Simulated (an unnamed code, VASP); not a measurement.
# MgO: VASP beside the unnamed code

One calculation is typed for both programs; each brings its own data sets. How far apart do they land? The cell is taken from a series of runs on this material, whose earlier steps may have relaxed, scaled, displaced or heated it; both programs get it as it stands.

Method: plane waves, with VASP 6.6.1 beside it; PBE, in the unnamed code.

## Step 1: Starting point

Symmetry: Fm-3m, No. 225, cubic system. Conventional cell: a = 4.194 Å, b = 4.194 Å, c = 4.194 Å, α = 90.00°, β = 90.00°, γ = 90.00°. Mg has 6 O at 2.10 Å nearest. Nearest to O lie 6 Mg at 2.10 Å. Farther neighbours and most contacts between anions are not listed.

As a file:

```xyz
2
Lattice="0.0000 2.0970 2.0970 2.0970 0.0000 2.0970 2.0970 2.0970 0.0000" Properties=species:S:1:pos:R:3 pbc="T T T"
Mg    0.0000    0.0000    0.0000
O     2.0970    2.0970    2.0970
```

## Step 2: VASP: dielectric response, PBE

The response to a field tests empty states and converges slowly with the mesh.

Lines of VASP's logs that name or quote its potential files are left out.

Input file INCAR:

```
SYSTEM = MgO
PREC = Accurate
ENCUT = 520
EDIFF = 1E-08
NELM = 120
ISMEAR = 0
SIGMA = 0.01
LREAL = .FALSE.
ALGO = Normal
GGA = PE
NBANDS = 10
LORBIT = 11
LWAVE = .FALSE.
LCHARG = .FALSE.
ISIF = 2
LEPSILON = .TRUE.
LASPH = .TRUE.
GGA_COMPAT = .FALSE.
```

Input file POSCAR:

```
MgO
1.0
    0.0000000000      2.0970013927      2.0970013927
    2.0970013927      0.0000000000      2.0970013927
    2.0970013927      2.0970013927      0.0000000000
Mg O
1 1
Direct
    0.0000000000      0.0000000000      0.0000000000
    0.5000000000      0.5000000000      0.5000000000
```

Input file KPOINTS:

```
Automatic mesh
0
Gamma
8 8 8
0 0 0
```

The projector-augmented-wave data sets are Mg and O (PBE family, release 64).

Started as:

```bash
> mpirun -np 1 vasp_std
```

Numbers of over 12 decimals in the logs are rounded to 6 here.

Log:

```text
[banner, memory and clock lines left out]
running    1 mpi-ranks, on    1 nodes
 distrk:  each k-point on    1 cores,    1 groups
 distr:  one band on    1 cores,    1 groups

 POSCAR found type information on POSCAR MgO
 POSCAR found :  2 types and       2 ions
 LDA part: xc-table for (Slater+PW92), standard interpolation
 POSCAR, INCAR and KPOINTS ok, starting setup
 FFT: planning ... GRIDC
 FFT: planning ... GRID_SOFT
 FFT: planning ... GRID
 WAVECAR not read
 entering main loop
       N       E                     dE             d eps       ncg     rms          rms(c)
DAV:   1     0.146015371930E+02    0.14602E+02   -0.46806E+03   676   0.715E+02
DAV:   2    -0.128753430081E+02   -0.27477E+02   -0.27023E+02   648   0.142E+02
DAV:   3    -0.134593392450E+02   -0.58400E+00   -0.58372E+00   692   0.191E+01
DAV:   4    -0.134606933317E+02   -0.13541E-02   -0.13541E-02   640   0.103E+00
DAV:   5    -0.134606976391E+02   -0.43073E-05   -0.43073E-05   662   0.585E-02    0.723E+00
DAV:   6    -0.119150052292E+02    0.15457E+01   -0.89572E+00   584   0.179E+01    0.221E+00
DAV:   7    -0.119030036739E+02    0.12002E-01   -0.46199E-02   608   0.214E+00    0.133E+00
DAV:   8    -0.118978644589E+02    0.51392E-02   -0.25380E-02   584   0.197E+00    0.201E-01
DAV:   9    -0.118976425360E+02    0.22192E-03   -0.32910E-04   656   0.140E-01    0.121E-01
DAV:  10    -0.118976711099E+02   -0.28574E-04   -0.39012E-04   618   0.160E-01    0.795E-03
DAV:  11    -0.118976725144E+02   -0.14045E-05   -0.15843E-06   646   0.116E-02    0.507E-03
DAV:  12    -0.118976724085E+02    0.10584E-06   -0.62953E-07   634   0.682E-03    0.391E-04
DAV:  13    -0.118976724266E+02   -0.18081E-07   -0.16160E-08   536   0.761E-04    0.118E-04
DAV:  14    -0.118976724021E+02    0.24496E-07   -0.61217E-10   324   0.209E-04    0.105E-05
DAV:  15    -0.118976724029E+02   -0.81280E-09   -0.26282E-11   318   0.467E-05
   1 F= -.11897672E+02 E0= -.11897672E+02  d E =-.635799E-41
 Linear response reoptimize wavefunctions to high precision
DAV:   1    -0.118976724030E+02   -0.11369E-10   -0.24877E-12   334   0.122E-05
 Linear response G [H, r] |phi>, progress :
  Direction:   1
       N       E                     dE             d eps       ncg     rms
RMM:   1    -0.324806885767E+02   -0.32481E+02    0.10412E+01  1266   0.503E+01
RMM:   2    -0.304455986668E+02    0.20351E+01   -0.60026E-01   925   0.634E+00
RMM:   3    -0.304478452525E+02   -0.22466E-02   -0.39014E-03   977   0.396E-01
RMM:   4    -0.304479022646E+02   -0.57012E-04   -0.37030E-05  1032   0.320E-02
RMM:   5    -0.304479028688E+02   -0.60421E-06   -0.45196E-07  1048   0.271E-03
RMM:   6    -0.304479028849E+02   -0.16044E-07   -0.35333E-07   963   0.279E-04
RMM:   7    -0.304479028475E+02    0.37389E-07    0.62244E-08   766   0.656E-05
RMM:   8    -0.304479028475E+02   -0.11678E-10    0.12395E-07   748   0.563E-05
RMM:   9    -0.304479028475E+02   -0.23235E-11    0.39122E-07   727   0.561E-05
RMM:  10    -0.304479028475E+02    0.13927E-11    0.15642E-06   672   0.561E-05
RMM:  11    -0.304479028475E+02    0.11731E-10    0.61406E-06   598   0.561E-05
 Linear response G [H, r] |phi>, progress :
  Direction:   2
       N       E                     dE             d eps       ncg     rms
RMM:   1    -0.305488236612E+02   -0.30549E+02    0.17987E+01  1255   0.499E+01
RMM:   2    -0.301724592815E+02    0.37636E+00   -0.67665E-01   927   0.675E+00
RMM:   3    -0.301753997220E+02   -0.29404E-02   -0.42370E-03   976   0.416E-01
RMM:   4    -0.301754606382E+02   -0.60916E-04   -0.38165E-05  1029   0.333E-02
RMM:   5    -0.301754612550E+02   -0.61684E-06    0.24719E-07  1043   0.286E-03
RMM:   6    -0.301754612700E+02   -0.14976E-07    0.35986E-07   962   0.290E-04
RMM:   7    -0.301754613092E+02   -0.39211E-07    0.16391E-10   764   0.646E-05
RMM:   8    -0.301754613092E+02    0.13120E-10    0.15662E-09   732   0.556E-05
 Linear response G [H, r] |phi>, progress :
  Direction:   3
       N       E                     dE             d eps       ncg     rms
RMM:   1    -0.276570323659E+02   -0.27657E+02    0.55211E+01  1193   0.491E+01
RMM:   2    -0.257279424641E+02    0.19291E+01   -0.47119E-01   912   0.554E+00
RMM:   3    -0.257298887094E+02   -0.19462E-02   -0.32216E-03   951   0.349E-01
RMM:   4    -0.257299263843E+02   -0.37675E-04   -0.45334E-05   985   0.313E-02
RMM:   5    -0.257299267916E+02   -0.40729E-06   -0.47555E-07   992   0.294E-03
RMM:   6    -0.257299267944E+02   -0.27744E-08   -0.17671E-08   887   0.333E-04
 Linear response to external field (no local field effect), progress :
  Direction:   1
       N       E                     dE             d eps       ncg     rms          rms(c)
RMM:   1    -0.127013048025E+00   -0.12701E+00   -0.38701E-01  1266   0.175E+00
RMM:   2    -0.127066978061E+00   -0.53930E-04   -0.99384E-04   901   0.220E-01
RMM:   3    -0.127071503601E+00   -0.45255E-05   -0.30381E-06   936   0.123E-02
RMM:   4    -0.127071521685E+00   -0.18085E-07   -0.17287E-08   946   0.936E-04
RMM:   5    -0.127071521778E+00   -0.92859E-10   -0.13435E-10   758   0.797E-05
 change of polarisation eV/A/(eV/A) component  1 :     0.254     0.081     0.024
 dielectric tensor                  component  1 :     3.494     0.794     0.239
 Linear response to external field (no local field effect), progress :
  Direction:   2
       N       E                     dE             d eps       ncg     rms          rms(c)
RMM:   1    -0.127245679958E+00   -0.12725E+00   -0.39258E-01  1241   0.174E+00
RMM:   2    -0.127495033750E+00   -0.24935E-03   -0.10339E-03   905   0.223E-01
RMM:   3    -0.127500492978E+00   -0.54592E-05   -0.36122E-06   947   0.131E-02
RMM:   4    -0.127500517532E+00   -0.24554E-07   -0.20831E-08   956   0.101E-03
RMM:   5    -0.127500517683E+00   -0.15077E-09   -0.15714E-10   767   0.878E-05
 change of polarisation eV/A/(eV/A) component  2 :     0.081     0.255    -0.036
 dielectric tensor                  component  2 :     0.794     3.502    -0.353
 Linear response to external field (no local field effect), progress :
  Direction:   3
       N       E                     dE             d eps       ncg     rms          rms(c)
RMM:   1    -0.784932456948E-01   -0.78493E-01   -0.19760E-01  1196   0.135E+00
RMM:   2    -0.788743888753E-01   -0.38114E-03   -0.59574E-04   901   0.161E-01
RMM:   3    -0.788766619888E-01   -0.22731E-05   -0.19455E-06   924   0.915E-03
RMM:   4    -0.788766737675E-01   -0.11779E-07   -0.11107E-08   899   0.713E-04
RMM:   5    -0.788766738694E-01   -0.10195E-09   -0.91092E-11   706   0.659E-05
 change of polarisation eV/A/(eV/A) component  3 :     0.024    -0.036     0.158
 dielectric tensor                  component  3 :     0.239    -0.353     2.548
 Linear response to external field, progress :
  Direction:   1
       N       E                     dE             d eps       ncg     rms          rms(c)
RMM:   1    -0.111068724918E+00   -0.11107E+00   -0.32724E-01  2486   0.160E+00
RMM:   2    -0.111145422222E+00   -0.76697E-04   -0.86299E-04  1829   0.197E-01    0.521E-01
RMM:   3    -0.110423637878E+00    0.72178E-03   -0.99796E-04  1807   0.260E-01    0.318E-01
RMM:   4    -0.118118726262E+00   -0.76951E-02   -0.19032E-03  1799   0.382E-01    0.330E-02
RMM:   5    -0.118952545501E+00   -0.83382E-03   -0.29888E-05  1896   0.501E-02    0.628E-03
RMM:   6    -0.119046590606E+00   -0.94045E-04   -0.39946E-07  1936   0.576E-03    0.265E-03
RMM:   7    -0.119090440158E+00   -0.43850E-04   -0.13536E-07  1946   0.331E-03    0.144E-04
RMM:   8    -0.119092169357E+00   -0.17292E-05   -0.72500E-10  1835   0.220E-04    0.666E-05
RMM:   9    -0.119092296045E+00   -0.12669E-06   -0.16057E-10  1659   0.114E-04    0.627E-06
 change of polarisation eV/A/(eV/A) component  1 :     0.216     0.053     0.017
 dielectric tensor                  component  1 :     3.119     0.523     0.163
 Linear response to external field, progress :
  Direction:   2
       N       E                     dE             d eps       ncg     rms          rms(c)
RMM:   1    -0.110810984424E+00   -0.11081E+00   -0.32467E-01  2492   0.162E+00
RMM:   2    -0.111145502906E+00   -0.33452E-03   -0.88177E-04  1830   0.202E-01    0.521E-01
RMM:   3    -0.110426621260E+00    0.71888E-03   -0.99745E-04  1810   0.261E-01    0.318E-01
RMM:   4    -0.118118758214E+00   -0.76921E-02   -0.19018E-03  1797   0.382E-01    0.330E-02
RMM:   5    -0.118951952631E+00   -0.83319E-03   -0.29766E-05  1899   0.500E-02    0.628E-03
RMM:   6    -0.119046963570E+00   -0.95011E-04   -0.40246E-07  1936   0.578E-03    0.265E-03
RMM:   7    -0.119090444386E+00   -0.43481E-04   -0.13463E-07  1947   0.330E-03    0.145E-04
RMM:   8    -0.119092223087E+00   -0.17787E-05   -0.73785E-10  1853   0.226E-04    0.696E-05
RMM:   9    -0.119092293651E+00   -0.70564E-07   -0.17036E-10  1659   0.115E-04    0.600E-06
 change of polarisation eV/A/(eV/A) component  2 :     0.043     0.216    -0.011
 dielectric tensor                  component  2 :     0.425     3.119    -0.109
 Linear response to external field, progress :
  Direction:   3
       N       E                     dE             d eps       ncg     rms          rms(c)
RMM:   1    -0.110872266968E+00   -0.11087E+00   -0.32528E-01  2481   0.161E+00
RMM:   2    -0.111145481637E+00   -0.27321E-03   -0.87878E-04  1825   0.202E-01    0.521E-01
RMM:   3    -0.110426944939E+00    0.71854E-03   -0.99752E-04  1810   0.261E-01    0.318E-01
RMM:   4    -0.118118720009E+00   -0.76918E-02   -0.19016E-03  1792   0.382E-01    0.330E-02
RMM:   5    -0.118951811754E+00   -0.83309E-03   -0.29703E-05  1894   0.500E-02    0.628E-03
RMM:   6    -0.119047066912E+00   -0.95255E-04   -0.40336E-07  1934   0.579E-03    0.265E-03
RMM:   7    -0.119090440808E+00   -0.43374E-04   -0.13460E-07  1937   0.330E-03    0.145E-04
RMM:   8    -0.119092226928E+00   -0.17861E-05   -0.75810E-10  1849   0.227E-04    0.699E-05
RMM:   9    -0.119092294393E+00   -0.67465E-07   -0.17554E-10  1644   0.116E-04    0.597E-06
 change of polarisation eV/A/(eV/A) component  3 :     0.005     0.023     0.216
 dielectric tensor                  component  3 :     0.044     0.230     3.119
 Born effective charges drift removed
```

OUTCAR, selected parts (step 2):

```text
ion  position               nearest neighbor table
   1  0.000  0.000  0.000-   2 2.10   2 2.10   2 2.10   2 2.10   2 2.10   2 2.10
   2  0.500  0.500  0.500-   1 2.10   1 2.10   1 2.10   1 2.10   1 2.10   1 2.10

  LATTYP: Found a face centered cubic cell.
 ALAT       =     4.1940027854

 Subroutine GETGRP returns: Found 48 space group operations
 (whereof 48 operations were pure point group operations)

The static configuration has the point symmetry O_h .

 Found     29 irreducible k-points:

   k-points           NKPTS =     29   k-points in BZ     NKDIM =     29   number of bands    NBANDS=     10

   dimension x,y,z NGX =    24 NGY =   24 NGZ =   24
   dimension x,y,z NGXF=    48 NGYF=   48 NGZF=   48

   ENCUT  =  520.0 eV  38.22 Ry    6.18 a.u.   5.51  5.51  5.51*2*pi/ulx,y,z

   NELECT =       8.0000    total number of electrons

 k-points in reciprocal lattice and weights: Automatic mesh
   0.00000000  0.00000000  0.00000000       0.002
   0.12500000  0.00000000  0.00000000       0.016
   0.25000000  0.00000000  0.00000000       0.016
   0.37500000  0.00000000  0.00000000       0.016
   0.50000000  0.00000000  0.00000000       0.008
   0.12500000  0.12500000  0.00000000       0.012
   0.25000000  0.12500000  0.00000000       0.047
   0.37500000  0.12500000  0.00000000       0.047
   0.50000000  0.12500000  0.00000000       0.047
[...]
-0.37500000  0.50000000  0.12500000       0.023
  -0.25000000  0.50000000  0.25000000       0.012

 average (electrostatic) potential at core
       1 -34.8744       2 -69.4648

  Total        0.7125790      0.7125790      0.7125790      0.0000000      0.0000000     -0.0000000
  in kB       61.9038169     61.9038169     61.9038169      0.0000000      0.0000000     -0.0000000
  external PRESSURE =      61.9038169 kB  Pullay stress =       0.0000000 kB

  energy-cutoff  :      520.00
  volume of cell :       18.44
      direct lattice vectors                 reciprocal lattice vectors
     0.000000000  2.097001393  2.097001393    -0.238435702  0.238435702  0.238435702
     2.097001393  0.000000000  2.097001393     0.238435702 -0.238435702  0.238435702
     2.097001393  2.097001393  0.000000000     0.238435702  0.238435702 -0.238435702

 POSITION                                       TOTAL-FORCE (eV/Angst)
 -----------------------------------------------------------------------------------
      0.00000      0.00000      0.00000         0.000000      0.000000      0.000000
      2.09700      2.09700      2.09700        -0.000000     -0.000000     -0.000000
 -----------------------------------------------------------------------------------
    total drift:                               -0.000000     -0.000000      0.000000

 MACROSCOPIC STATIC DIELECTRIC TENSOR (including local field effects in DFT)
 ------------------------------------------------------
           3.118516     0.000000    -0.000000
          -0.000000     3.118516    -0.000000
           0.000000    -0.000000     3.118516
 ------------------------------------------------------

 PIEZOELECTRIC TENSOR (including local field effects)  for field in x, y, z        (C/m^2)
          XX          YY          ZZ          XY          YZ          ZX
  --------------------------------------------------------------------------------
  x     0.00000     0.00000     0.00000     0.00000     0.00000     0.00000
  y     0.00000     0.00000     0.00000     0.00000     0.00000     0.00000
  z     0.00000     0.00000     0.00000     0.00000     0.00000     0.00000

 BORN EFFECTIVE CHARGES (including local field effects) (in |e|, cummulative output)
 ---------------------------------------------------------------------------------
 ion    1
    1     1.96402     0.00000    -0.00000
    2     0.00000     1.96402     0.00000
    3    -0.00000     0.00000     1.96402
 ion    2
    1    -1.96402    -0.00000     0.00000
    2     0.00000    -1.96402    -0.00000
    3     0.00000    -0.00000    -1.96402
```

[end of part 1 of 2]

[Lines on the potential files, build, host, timing and source positions are cut from VASP's logs without a mark.]

[Logs are printed without paths, hosts, clocks, repeated set-up lines and the standing remarks that a program may print on its own settings, such as how far it seeks lower states.]

[Hosts, paths, dates, database ids (printed as entryN), source tags and the programs' standing remarks are cut or masked in the printed files.]

[VASP runs that did not converge can be left out without a line of their own.]
